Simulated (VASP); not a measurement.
# YAu (P4/mmm) in VASP: further runs

YAu is run at these levels: PBEsol; tasks: single point.

All numbers are computed with VASP 6.6.1; they aren't measurements. Logs are shortened: lines on timing, memory, paths and dates and some standing lists are left out, and cuts for length are marked.

## Step 1: The cell of the first run

The structure is tetragonal, space group P4/mmm (No. 123). The conventional cell has a = 3.608 Å, b = 3.608 Å, c = 3.463 Å, α = 90.00°, β = 90.00°, γ = 90.00°. Y (site symmetry 4/mmm) has 8 Au at 3.08 Å and 6 Y at 3.46 to 3.61 Å within 4.1 Å. Within 4.1 Å of Au (site symmetry 4/mmm) lie 8 Y at 3.08 Å and 6 Au at 3.46 to 3.61 Å.

## Step 2: Single point, PBEsol

The input, INCAR:

```
ALGO = Fast
EDIFF = 1E-6
ENCUT = 520
GGA = PS
ISIF = 2
ISMEAR = 0
LASPH = T
LCHARG = F
LREAL = F
LWAVE = F
NBANDS = 18
NELM = 80
PREC = Accurate
SIGMA = 0.15
```

The input, KPOINTS:

```
k-points
0
Gamma
  16 16 16
```

The input, POSCAR:

```
YAu
1.0
    3.6077594837      0.0000000000      0.0000000000
    0.0000000000      3.6077594837      0.0000000000
    0.0000000000      0.0000000000      3.4634491044
Y Au
1 1
Direct
    0.5000000000      0.5000000000      0.5000000000
    0.0000000000      0.0000000000      0.0000000000
```

Potentials or basis: VASP PAW PBE potentials, release 64 (Y_sv, Au).

The run is started by

```
$ cat potpaw_PBE.64/Y_sv/POTCAR potpaw_PBE.64/Au/POTCAR > POTCAR
$ mpirun -np 1 vasp_std > vasp.out
```

OUTCAR:

```text
EDIFF = 1E-6
   ENCUT = 520
   GGA = PS
   ISIF = 2
   ISMEAR = 0
   LASPH = T
   LREAL = F
   NELM = 80
   PREC = Accurate

 ion  position               nearest neighbor table
   1  0.500  0.500  0.500-   2 3.08   2 3.08   2 3.08   2 3.08   2 3.08   2 3.08   2 3.08   2 3.08

   2  0.000  0.000  0.000-   1 3.08   1 3.08   1 3.08   1 3.08   1 3.08   1 3.08   1 3.08   1 3.08

  LATTYP: Found a simple tetragonal cell.
 ALAT       =     3.6077594837
 C/A-ratio  =     0.9600000000

  Lattice vectors:

 A1 = (   3.6077594837,   0.0000000000,   0.0000000000)
 A2 = (   0.0000000000,   3.6077594837,   0.0000000000)
 A3 = (   0.0000000000,   0.0000000000,   3.4634491044)

Analysis of symmetry for initial positions (statically):
=====================================================================
 Subroutine PRICEL returns:
 Original cell was already a primitive cell.

 Routine SETGRP: Setting up the symmetry group for a
 simple tetragonal supercell.

 Subroutine GETGRP returns: Found 16 space group operations
 (whereof 16 operations were pure point group operations)
 out of a pool of 16 trial point group operations.

The static configuration has the point symmetry D_4h.

Analysis of symmetry for dynamics (positions and initial velocities):
=====================================================================
 Subroutine PRICEL returns:
 Original cell was already a primitive cell.

 Routine SETGRP: Setting up the symmetry group for a
 simple tetragonal supercell.

 Subroutine GETGRP returns: Found 16 space group operations
 (whereof 16 operations were pure point group operations)
 out of a pool of 16 trial point group operations.

The dynamic configuration has the point symmetry D_4h.

 Subroutine INISYM returns: Found 16 space group operations
 (whereof 16 operations are pure point group operations),
 and found     1 'primitive' translations

----------------------------------------------------------------------------------------

                                     Primitive cell

  volume of cell :      45.0800

  direct lattice vectors                    reciprocal lattice vectors
     3.607759484  0.000000000  0.000000000     0.277180340  0.000000000  0.000000000
     0.000000000  3.607759484  0.000000000     0.000000000  0.277180340  0.000000000
     0.000000000  0.000000000  3.463449104     0.000000000  0.000000000  0.288729521

  length of vectors
     3.607759484  3.607759484  3.463449104     0.277180340  0.277180340  0.288729521

  position of ions in fractional coordinates (direct lattice)
     0.500000000  0.500000000  0.500000000
     0.000000000  0.000000000  0.000000000

  ion indices of the primitive-cell ions
   primitive index   ion index
                 1           1
                 2           2

----------------------------------------------------------------------------------------

 KPOINTS: k-points

Automatic generation of k-mesh.
 Grid dimensions read from file:
 generate k-points for:   16   16   16

 Generating k-lattice:

  Cartesian coordinates                     Fractional coordinates (reciprocal lattice)
     0.017323771  0.000000000  0.000000000     0.062500000  0.000000000  0.000000000
     0.000000000  0.017323771  0.000000000     0.000000000  0.062500000  0.000000000
     0.000000000  0.000000000  0.018045595     0.000000000  0.000000000  0.062500000

  Length of vectors
     0.017323771  0.017323771  0.018045595

  Shift w.r.t. Gamma in fractional coordinates (k-lattice)
     0.000000000  0.000000000  0.000000000

 Subroutine IBZKPT returns following result:
 ===========================================

 Found    405 irreducible k-points:

 Following reciprocal coordinates:
            Coordinates               Weight
  0.000000  0.000000  0.000000      1.000000
  0.062500  0.000000  0.000000      4.000000
  0.125000  0.000000  0.000000      4.000000
  0.187500  0.000000  0.000000      4.000000
  0.250000  0.000000  0.000000      4.000000
  0.312500  0.000000  0.000000      4.000000
[... 16 lines left out ...]
  0.437500  0.125000  0.000000      8.000000
  0.500000  0.125000  0.000000      4.000000
 [... further k-points ...]
   k-points           NKPTS =    405   k-points in BZ     NKDIM =    405   number of bands    NBANDS=     18
   number of dos      NEDOS =    301   number of ions     NIONS =      2
   total plane-waves  NPLWV =  21952
   dimension x,y,z NGX =    28 NGY =   28 NGZ =   28
   dimension x,y,z NGXF=    56 NGYF=   56 NGZF=   56
   ions per type =               1   1
   NGX,Y,Z   is equivalent  to a cutoff of  12.90, 12.90, 13.44 a.u.
   NGXF,Y,Z  is equivalent  to a cutoff of  25.80, 25.80, 26.88 a.u.
 SYSTEM =  unknown system
   PREC   = accura    normal or accurate (medium, high low for compatibility)
   ISTART =      0    job   : 0-new  1-cont  2-samecut
   ICHARG =      2    charge: 1-file 2-atom 10-const
   ISPIN  =      1    spin polarized calculation?
   LNONCOLLINEAR =      F non collinear calculations
   LSORBIT =      F    spin-orbit coupling
   LASPH  =      T    aspherical Exc in radial PAW
   ENCUT  =  520.0 eV  38.22 Ry    6.18 a.u.   6.71  6.71  6.44*2*pi/ulx,y,z
   NELM   =     80;   NELMIN=  2; NELMDL= -5     # of ELM steps
   EDIFF  = 0.1E-05   stopping-criterion for ELM
   LREAL  =      F    real-space projection
   EDIFFG = 0.1E-04   stopping-criterion for IOM
   NSW    =      0    number of steps for IOM
   IBRION =     -1    ionic relax: 0-MD 1-quasi-New 2-CG
   NFREE  =      0    steps in history (QN), initial steepest desc. (CG)
   ISIF   =      2    stress and relaxation
   ISYM   =      2    0-nonsym 1-usesym 2-fastsym
   POTIM  = 0.5000    time-step for ionic-motion
   TEBEG  =    0.0;   TEEND  =   0.0 temperature during run
   PSTRESS=    0.0 pullay stress
   NELECT =      22.0000    total number of electrons
   NUPDOWN=      -1.0000    fix difference up-down
   EMIN   =  10.00;   EMAX   =-10.00  energy-range for DOS
   EFERMI =   0.00;   METHOD = LEGACY
   ISMEAR =     0;   SIGMA  =   0.15  broadening in eV -4-tet -1-fermi 0-gaus
   EFERMI_NEDOS =   21; number of points for ismear=-14 and -15
   IALGO  =     68    algorithm
   IMIX   =      4    mixing-type and parameters
     AMIX     =   0.40;   BMIX     =  1.00
     AMIX_MAG =   1.60;   BMIX_MAG =  1.00
  volume/ion in A,a.u.               =      22.54       152.11
  Fermi-wavevector in a.u.,A,eV,Ry     =   1.288905  2.435678 22.603050  1.661277
  Thomas-Fermi vector in A             =   2.420831
   LORBIT       =      0    0 simple, 1 ext, 2 COOP (PROOUT), +10 PAW based schemes
   GGA     = PS    functional components
   LHFCALC =     F    Hartree Fock is set to
   AEXX    =    0.0000 exact exchange contribution
   IVDW    =     0    specifies the selected vdW correction
   LEPSILON=     F    determine dielectric tensor
   LRPA    =     F    only Hartree local field effects (RPA)
 non-spin polarized calculation
 RMM-DIIS sequential band-by-band and
 Gauss-broadening in eV      SIGMA  =   0.15
  energy-cutoff  :      520.00
  volume of cell :       45.08
 maximum number of plane-waves:      1236
 NGX is ok and might be reduce to    28
   NGX = 13   NGY = 13   NGZ = 13

 number of electron      21.9999996 magnetization

 Free energy of the ion-electron system (eV)
  ---------------------------------------------------
  ext. energy  EPLUGINS =         0.00000000
  ---------------------------------------------------
  free energy    TOTEN  =       -12.48141895 eV

  energy without entropy =      -12.46730002  energy(sigma->0) =      -12.47435949

 E-fermi :   6.2055     XC(G=0): -11.2174

 val. band max:        6.2048127263   @ k =   0.5000   0.0000   0.0625
 cond. band min:       6.2093167730   @ k =   0.2500   0.2500   0.5000
 fundamental gap:      0.0045040466
 Fermi energy:         6.2055482047

 k-point     1 :       0.0000    0.0000    0.0000
  band No.  band energies     occupation
      1     -36.7122      2.00000
      2     -16.5947      2.00000
      3     -16.5947      2.00000
      4     -16.5382      2.00000
      5      -1.4119      2.00000
      6       0.5190      2.00000
[... 10 lines left out ...]
     17      11.6004      0.00000
     18      12.5198      0.00000

 k-point     2 :       0.0625    0.0000    0.0000
  band No.  band energies     occupation
      1     -36.7114      2.00000
      2     -16.6078      2.00000
      3     -16.5940      2.00000
      4     -16.5375      2.00000
      5      -1.3485      2.00000
      6       0.5400      2.00000
[... 10 lines left out ...]
     17      12.1011      0.00000
     18      12.8722      0.00000

 k-point     3 :       0.1250    0.0000    0.0000
  band No.  band energies     occupation
      1     -36.7090      2.00000
      2     -16.6450      2.00000
      3     -16.5919      2.00000
      4     -16.5354      2.00000
      5      -1.1617      2.00000
      6       0.5826      2.00000
[... 10 lines left out ...]
     17      12.9435      0.00000
     18      13.6145      0.00000

 k-point     4 :       0.1875    0.0000    0.0000
  band No.  band energies     occupation
      1     -36.7054      2.00000
      2     -16.7000      2.00000
      3     -16.5888      2.00000
      4     -16.5322      2.00000
      5      -0.8631      2.00000
      6       0.6472      2.00000
[... 375 lines left out ...]
      4     -16.5173      2.00000
      5       0.3798      2.00000
      6       0.9768      2.00000
[... 10 lines left out ...]
     17      15.0698      0.00000
     18      17.2985      0.00000

 k-point    23 :       0.4375    0.1250    0.0000
  band No.  band energies     occupation
      1     -36.6878      2.00000
      2     -16.9054      2.00000
      3     -16.6195      2.00000
      4     -16.5150      2.00000
      5       0.5774      2.00000
      6       1.0593      2.00000
[... 10 lines left out ...]
     17      15.5015      0.00000
     18      16.9180      0.00000

 k-point    24 :       0.5000    0.1250    0.0000
  band No.  band energies     occupation
      1     -36.6870      2.00000
      2     -16.9173      2.00000
      3     -16.6186      2.00000
      4     -16.5142      2.00000
      5       0.6410      2.00000
      6       1.1011      2.00000
[... 10 lines left out ...]
     17      15.6513      0.00000
     18      16.7183      0.00000

 [... further k-points ...]
[... 5 lines left out ...]
  --------------------------------------------------------------------------------------
  -------------------------------------------------------------------------------------
  Total       -0.5359556     -0.5359556      0.2738618      0.0000000      0.0000000     -0.0000000
  in kB      -19.0482661    -19.0482661      9.7332541      0.0000000      0.0000000     -0.0000000
  external PRESSURE =      -9.4544260 kB  Pullay stress =       0.0000000 kB

 VOLUME and BASIS-vectors are now :
 -----------------------------------------------------------------------------
  energy-cutoff  :      520.00
  volume of cell :       45.08
      direct lattice vectors                 reciprocal lattice vectors
     3.607759484  0.000000000  0.000000000     0.277180340  0.000000000  0.000000000
     0.000000000  3.607759484  0.000000000     0.000000000  0.277180340  0.000000000
     0.000000000  0.000000000  3.463449104     0.000000000  0.000000000  0.288729521

 POSITION                                       TOTAL-FORCE (eV/Angst)
 -----------------------------------------------------------------------------------
      1.80388      1.80388      1.73172         0.000000      0.000000      0.000000
      0.00000      0.00000      0.00000         0.000000      0.000000      0.000000
 -----------------------------------------------------------------------------------
    total drift:                               -0.000000      0.000000      0.000000

  FREE ENERGIE OF THE ION-ELECTRON SYSTEM (eV)
  ---------------------------------------------------
  free  energy   TOTEN  =       -12.4814189498 eV

  energy  without entropy=      -12.4673000247  energy(sigma->0) =      -12.47435949
```

Wall time 5.4 min (1 thread of Intel Xeon Platinum 8259CL at 2.50GHz (Skylake/Cascade Lake), shared host); peak memory 0.48 GiB.

Results:

* Free energy: -12.4814 eV
* Pressure: -0.9 GPa
* Band gap on the k mesh: zero (bands 11 and 12 overlap by 2.61 eV)

Stress tensor (GPa, compression positive):
```
-1.90  0.00  0.00
 0.00 -1.90  0.00
 0.00  0.00  0.97
```

Levels at points of the mesh, in eV from the Fermi level:
```
           k point  band 7  band 8  band 9  band 10  band 11  band 12  band 13  band 14  band 15  band 16
(0.00, 0.00, 0.00)   -5.68   -4.53   -4.39    -4.39     0.76     1.02     4.43     4.55     4.55     5.39
(0.50, 0.00, 0.00)   -4.63   -4.53   -4.24    -3.43    -3.10    -0.08     1.23     1.74     4.05     5.21
(0.50, 0.50, 0.00)   -4.87   -4.87   -3.81    -2.98     0.08     0.08     1.12     3.90     3.90     5.14
(0.00, 0.00, 0.50)   -4.66   -4.66   -4.33    -3.26    -2.69     0.09     1.17     1.17     3.84     5.98
(0.50, 0.00, 0.50)   -5.06   -5.04   -3.72    -2.65     0.22     0.35     1.57     3.59     3.84     5.42
(0.50, 0.50, 0.50)   -4.98   -3.77   -3.65    -1.82    -1.82    -1.68    -0.01     5.34     5.61     6.99
```

Caveat: the PAW data sets were made with another functional, which shifts forces and pressure a little; spin-orbit coupling is left out, which moves the levels of the heavy elements.

## Step 3: Single point, PBEsol

The input, INCAR:

```
  ALGO = Fast
  EDIFF = 1E-6
  ENCUT = 520
  GGA = PS
  ISIF = 2
  ISMEAR = 0
  LASPH = T
  LCHARG = F
  LREAL = F
  LWAVE = F
  NBANDS = 18
  NELM = 60
  PREC = Accurate
  SIGMA = 0.15
```

KPOINTS is that of step 2.

The input, POSCAR:

```
YAu
1.0
    3.5015867345      0.0000000000      0.0000000000
    0.0000000000      3.5015867345      0.0000000000
    0.0000000000      0.0000000000      3.6766660712
Y Au
1 1
Direct
    0.5000000000      0.5000000000      0.5000000000
    0.0000000000      0.0000000000      0.0000000000
```

Potentials or basis: VASP PAW PBE potentials, release 64 (Y_sv, Au).

The run is started by

```
$ cat potpaw_PBE.64/Y_sv/POTCAR potpaw_PBE.64/Au/POTCAR > POTCAR
$ mpirun -np 1 vasp_std > vasp.out
```

It took 5.6 min on 1 thread of Intel Xeon Platinum 8259CL at 2.50GHz (Skylake/Cascade Lake), shared host; peak memory 0.47 GiB.

Results (log left out):

| Item | Value |
| --- | --- |
| Free energy | -12.4786 eV |
| Pressure | -0.9 GPa |
| Band gap on the k mesh | zero (bands 11 and 12 overlap by 2.55 eV) |

Stress tensor (GPa, compression positive):
```
 0.00  0.00  0.00
 0.00  0.00  0.00
 0.00  0.00 -2.81
```

Levels at points of the mesh, in eV from the Fermi level:
| k point | band 8 | band 9 | band 10 | band 11 | band 12 | band 13 | band 14 | band 15 |
| --- | --- | --- | --- | --- | --- | --- | --- | --- |
| (0.00, 0.00, 0.00) | -4.48 | -4.48 | -4.33 | 0.76 | 1.02 | 4.48 | 4.48 | 4.61 |
| (0.50, 0.00, 0.00) | -4.57 | -4.29 | -3.30 | -2.80 | 0.04 | 0.97 | 1.56 | 3.91 |
| (0.50, 0.50, 0.00) | -5.11 | -3.64 | -2.53 | 0.38 | 0.38 | 1.78 | 3.65 | 3.65 |
| (0.00, 0.00, 0.50) | -4.54 | -4.20 | -3.49 | -3.26 | -0.14 | 1.63 | 1.63 | 4.14 |
| (0.50, 0.00, 0.50) | -4.90 | -3.80 | -2.84 | 0.07 | 0.23 | 1.24 | 3.71 | 3.98 |
| (0.50, 0.50, 0.50) | -3.78 | -3.62 | -1.88 | -1.71 | -1.71 | 0.01 | 5.27 | 5.69 |

Caveat: the PAW data sets were made with another functional, which shifts forces and pressure a little; spin-orbit coupling is left out, which moves the levels of the heavy elements.
